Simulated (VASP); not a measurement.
# Ca3Mg (Pm-3m) in VASP: settings compared, part 2 of 2

VASP 6.6.1.

## 3. Relaxation of cell and atoms, BLYP+D3(BJ)

This run uses another cell than the first one, of 36.98 Å³/atom.

Contents of INCAR:

```
SYSTEM = Ca3Mg
AGGAC = 1.0 ; AGGAX = 1.0
ALDAC = 0.0 ; ALDAX = 1.0
ALGO = Normal ; EDIFF = 1E-6
EDIFFG = -0.03 ; ENCUT = 600
GGA = B5 ; IBRION = 2
ISIF = 3 ; ISMEAR = -1
IVDW = 12 ; LASPH = .TRUE.
LCHARG = .FALSE. ; LREAL = .FALSE.
LWAVE = .FALSE. ; NELM = 60
NSW = 50 ; PREC = Accurate
SIGMA = 0.1 ; VDW_A1 = 0.4298
VDW_A2 = 4.2359 ; VDW_S6 = 1.0
VDW_S8 = 2.6996
```

Contents of KPOINTS:

```
k-points
0
G
  4 4 4
  0 0 0
```

Contents of POSCAR:

```
Ca3Mg
1.0
    5.2888130000      0.0000000000      0.0000000000
    0.0000000000      5.2888130000      0.0000000000
    0.0000000000      0.0000000000      5.2888130000
Ca Mg
3 1
Direct
    0.5000000000      0.5000000000      0.0000000000
    0.0000000000      0.5000000000      0.5000000000
    0.5000000000      0.0000000000      0.5000000000
    0.0000000000      0.0000000000      0.0000000000
```

Potentials or basis: VASP PAW PBE potentials, release 64 (Ca_sv, Mg).

Run with:

```console
$ cat potpaw_PBE.64/Ca_sv/POTCAR potpaw_PBE.64/Mg/POTCAR > POTCAR
$ mpirun -np 1 vasp_std > vasp.out
```

Run time: 2 min. Hardware: 1 thread of Intel Xeon 6975P-C (Granite Rapids), shared host; peak memory 0.28 GiB.

The run converged. Its results:

```
Free energy                           : -7.1893 eV
Relaxed volume                        : 32.40 Å³/atom
Relaxed cell                          : a = 5.061 Å, b = 5.061 Å, c = 5.061 Å, α = 90.00°, β = 90.00°, γ = 90.00°
Space group after relaxing (to 0.1 Å) : Pm-3m (No. 221)
Energy gained by relaxing             : 39.2 meV/atom
Ionic steps                           : 3
Pressure after relaxing               : -0.1 GPa
Band gap on the k mesh                : zero (bands 16 and 17 overlap by 0.68 eV)
Dispersion energy per atom            : -0.658 eV
```

Step by step:
```tsv
step	energy change (eV)	largest force (eV/Å)	pressure (GPa)	volume (Å³)
1	0.0000	0.0000	-2.44	147.94
2	-0.1325	0.0000	-1.10	136.19
3	-0.1568	0.0000	-0.06	129.62
```

Final structure:
```
CELL_PARAMETERS angstrom
5.06079 0.00000 0.00000
0.00000 5.06079 0.00000
0.00000 0.00000 5.06079
ATOMIC_POSITIONS crystal
Ca 0.50000 0.50000 0.00000
Ca 0.00000 0.50000 0.50000
Ca 0.50000 0.00000 0.50000
Mg 0.00000 0.00000 0.00000
```

Levels at points of the mesh, in eV from the Fermi level:
```
           k point  band 14  band 15  band 16  band 17  band 18  band 19
(0.00, 0.00, 0.00)    -1.24     0.01     0.01     0.81     0.81     0.81
(0.50, 0.00, 0.00)    -2.88    -0.22     0.36     0.36     0.98     1.24
(0.50, 0.50, 0.00)    -1.69    -1.69    -1.12     0.39     1.10     1.42
(0.50, 0.50, 0.50)    -0.60    -0.60    -0.60    -0.28    -0.28    -0.28
```

Caveat: the highest band is partly filled, so the run has too few bands; the PAW data sets were made with another functional, which shifts forces and pressure a little.

## 4. Relaxation of cell and atoms, PBEsol

This run uses another cell than the first one, of 36.98 Å³/atom.

Contents of INCAR:

```
  ALGO = Normal
  EDIFF = 1E-7
  EDIFFG = -0.03
  ENCUT = 600
  GGA = PS
  IBRION = 2
  ISIF = 3
  ISMEAR = -1
  LASPH = T
  LCHARG = F
  LREAL = F
  LWAVE = F
  NELM = 100
  NSW = 50
  PREC = Accurate
  SIGMA = 0.1
```

Contents of KPOINTS:

```
k-points
0
Gamma
  4 4 4
```

POSCAR is that of step 3.

Run with:

```console
$ cat potpaw_PBE.64/Ca_sv/POTCAR potpaw_PBE.64/Mg/POTCAR > POTCAR
$ mpirun -np 1 vasp_std > vasp.out
```

Wall time 67 s (1 thread of Intel Xeon 6975P-C (Granite Rapids), shared host); peak memory 0.27 GiB.

It converged, with:

```yaml
Free_energy: -8.3049 eV
Relaxed_volume: 35.13 Å³/atom
Relaxed_cell: a = 5.199 Å, b = 5.199 Å, c = 5.199 Å, α = 90.00°, β = 90.00°, γ = 90.00°
Space_group_after_relaxing_to_0.1_Å: Pm-3m (No. 221)
Energy_gained_by_relaxing: 6.2 meV/atom
Ionic_steps: 3
Pressure_after_relaxing: 0.0 GPa
Band_gap_on_the_k_mesh: zero (bands 16 and 17 overlap by 0.83 eV)
```

Step by step:
```csv
step,energy change (eV),largest force (eV/Å),pressure (GPa),volume (Å³)
1,0.0000,0.0000,-1.01,147.94
2,-0.0215,0.0000,-0.38,143.01
3,-0.0246,0.0000,-0.02,140.53
```

Final structure:
```
Ca Mg
1.0
     5.19901    0.00000    0.00000
     0.00000    5.19901    0.00000
     0.00000    0.00000    5.19901
Ca Mg
3 1
Direct
  0.50000 0.50000 0.00000
  0.00000 0.50000 0.50000
  0.50000 0.00000 0.50000
  0.00000 0.00000 0.00000
```

Levels at points of the mesh, in eV from the Fermi level:
```csv
k point,band 12,band 13,band 14,band 15,band 16,band 17,band 18,band 19,band 20
"(0.00, 0.00, 0.00)",-22.58,-4.66,-1.05,0.05,0.05,0.87,0.87,0.87,0.90
"(0.50, 0.00, 0.00)",-22.60,-3.40,-2.91,-0.08,0.38,0.38,0.96,1.31,1.36
"(0.50, 0.50, 0.00)",-22.59,-2.51,-1.75,-1.75,-1.27,0.49,1.06,1.46,1.46
"(0.50, 0.50, 0.50)",-22.59,-2.27,-0.66,-0.66,-0.66,-0.42,-0.42,-0.42,0.08
```

Caveat: the highest band is partly filled, so the run has too few bands; the PAW data sets were made with another functional, which shifts forces and pressure a little.

## 5. Relaxation of cell and atoms, LDA

This run uses another cell than the first one, of 36.98 Å³/atom.

Contents of INCAR:

```
  PREC = Accurate
  ENCUT = 600
  EDIFF = 1E-6
  ISMEAR = -1
  SIGMA = 0.1
  LREAL = F
  LASPH = T
  NELM = 100
  ALGO = Normal
  ISIF = 3
  LWAVE = F
  LCHARG = F
  IBRION = 2
  NSW = 50
  EDIFFG = -0.03
```

Contents of KPOINTS:

```
regular mesh
0
Gamma
  4 4 4
```

POSCAR is that of step 4.

Potentials or basis: VASP PAW LDA potentials, release 64 (Ca_sv, Mg).

Run with:

```console
$ cat potpaw_LDA.64/Ca_sv/POTCAR potpaw_LDA.64/Mg/POTCAR > POTCAR
$ mpirun -np 1 vasp_std > vasp.out
```

OUTCAR:

```text
PREC = Accurate
   ENCUT = 600
   EDIFF = 1E-6
   ISMEAR = -1
   LREAL = F
   LASPH = T
   NELM = 100
   ISIF = 3
   IBRION = 2
   NSW = 50
   EDIFFG = -0.03

 ion  position               nearest neighbor table
   1  0.500  0.500  0.000-
   2  0.000  0.500  0.500-
   3  0.500  0.000  0.500-
   4  0.000  0.000  0.000-

  LATTYP: Found a simple cubic cell.
 ALAT       =     5.2888130000

  Lattice vectors:

 A1 = (   5.2888130000,   0.0000000000,   0.0000000000)
 A2 = (   0.0000000000,   5.2888130000,   0.0000000000)
 A3 = (   0.0000000000,   0.0000000000,   5.2888130000)
[... 167 lines left out ...]

  FORCE on cell =-STRESS in cart. coord.  units (eV):
  Direction    XX          YY          ZZ          XY          YZ          ZX
  --------------------------------------------------------------------------------------
  -------------------------------------------------------------------------------------
  Total       -2.0800752     -2.0800752     -2.0800752      0.0000000      0.0000000     -0.0000000
  in kB      -22.5276030    -22.5276030    -22.5276030      0.0000000      0.0000000     -0.0000000
  external PRESSURE =     -22.5276030 kB  Pullay stress =       0.0000000 kB
[... 63 lines left out ...]
--------------------------------------- Ionic step        3  -------------------------------------------

 number of electron      32.0000006 magnetization

 Free energy of the ion-electron system (eV)
  ---------------------------------------------------
  ext. energy  EPLUGINS =         0.00000000
  ---------------------------------------------------
  free energy    TOTEN  =        -8.71764471 eV

  energy without entropy =       -8.57582141  energy(sigma->0) =       -8.64673306

 E-fermi :   2.3259     XC(G=0):  -8.5021

 val. band max:        2.3147094671   @ k =   0.0000   0.0000   0.0000
 cond. band min:       2.3424438351   @ k =   0.5000   0.5000   0.2500
 fundamental gap:      0.0277343680
 Fermi energy:         2.3259135449

 k-point     1 :       0.0000    0.0000    0.0000
  band No.  band energies     occupation
      1     -38.8564      2.00000
      2     -38.8130      2.00000
      3     -38.8130      2.00000
      4     -20.2618      2.00000
      5     -20.2618      2.00000
      6     -20.2618      2.00000
[... 250 lines left out ...]
  FREE ENERGIE OF THE ION-ELECTRON SYSTEM (eV)
  ---------------------------------------------------
  free  energy   TOTEN  =        -8.7176447112 eV

  energy  without entropy=       -8.5758214105  energy(sigma->0) =       -8.64673306

 reached required accuracy - stopping structural energy minimisation
```

CONTCAR:

```text
Ca3Mg
   1.00000000000000
     5.0927504720085928   -0.0000000000000000   -0.0000000000000000
     0.0000000000000000    5.0927504720085928    0.0000000000000000
     0.0000000000000000    0.0000000000000000    5.0927504720085928
  Ca              Mg
     3     1
Direct
     0.5000000000000000    0.5000000000000000    0.0000000000000000
     0.0000000000000000    0.5000000000000000    0.5000000000000000
     0.5000000000000000    0.0000000000000000    0.5000000000000000
     0.0000000000000000    0.0000000000000000    0.0000000000000000

  0.00000000E+00  0.00000000E+00  0.00000000E+00
  0.00000000E+00  0.00000000E+00  0.00000000E+00
  0.00000000E+00  0.00000000E+00  0.00000000E+00
  0.00000000E+00  0.00000000E+00  0.00000000E+00
```

Run time: 46 s. Hardware: 1 thread of Intel Xeon 6975P-C (Granite Rapids), shared host; peak memory 0.23 GiB.

Results:

| Item | Value |
| --- | --- |
| Free energy | -8.7176 eV |
| Relaxed volume | 33.02 Å³/atom |
| Relaxed cell | a = 5.093 Å, b = 5.093 Å, c = 5.093 Å, α = 90.00°, β = 90.00°, γ = 90.00° |
| Space group after relaxing (to 0.1 Å) | Pm-3m (No. 221) |
| Energy gained by relaxing | 31.0 meV/atom |
| Ionic steps | 3 |
| Pressure after relaxing | -0.1 GPa |
| Band gap on the k mesh | zero (bands 16 and 17 overlap by 0.70 eV) |

The path:
```csv
step,energy change (eV),largest force (eV/Å),pressure (GPa),volume (Å³)
1,0.0000,0.0000,-2.25,147.94
2,-0.1090,0.0000,-0.88,137.08
3,-0.1242,0.0000,-0.07,132.09
```

Final structure:
```xyz
4
Lattice="5.0928 0.0000 0.0000 0.0000 5.0928 0.0000 0.0000 0.0000 5.0928" Properties=species:S:1:pos:R:3 pbc="T T T"
Ca    2.5464    2.5464    0.0000
Ca    0.0000    2.5464    2.5464
Ca    2.5464    0.0000    2.5464
Mg    0.0000    0.0000    0.0000
```

Caveat: the highest band is partly filled, so the run has too few bands.

## 6. Summary

```csv
task,level,potentials or basis,cell,cutoff (eV),gap on the mesh (eV),pressure (GPa),relaxed volume (Å³/atom)
single point,PBEsol,"VASP PAW PBE potentials, release 64 (Ca_sv, Mg)","a = 5.192 Å, 4 atoms",520,none,0.0,-
relaxation of cell and atoms,BLYP+D3(BJ),"VASP PAW PBE potentials, release 64 (Ca_sv, Mg)","relaxed from a = 5.289 Å, 4 atoms",600,none,-0.1,32.40
relaxation of cell and atoms,PBEsol,"VASP PAW PBE potentials, release 64 (Ca_sv, Mg)","relaxed from a = 5.289 Å, 4 atoms",600,none,0.0,35.13
relaxation of cell and atoms,LDA,"VASP PAW LDA potentials, release 64 (Ca_sv, Mg)","relaxed from a = 5.289 Å, 4 atoms",600,none,-0.1,33.02
```

Alike in all rows: no spin polarisation; k mesh 4 × 4 × 4; smearing fermi-dirac 0.1 eV.

Caveats: the PAW data sets were made with another functional, which shifts forces and pressure a little (at least some runs); the highest band is partly filled, so the run has too few bands (at least some runs).

Absolute energies hang on the potentials; compare differences alone.

The gap in the log of VASP goes by the Fermi energy; the results here count the filled bands.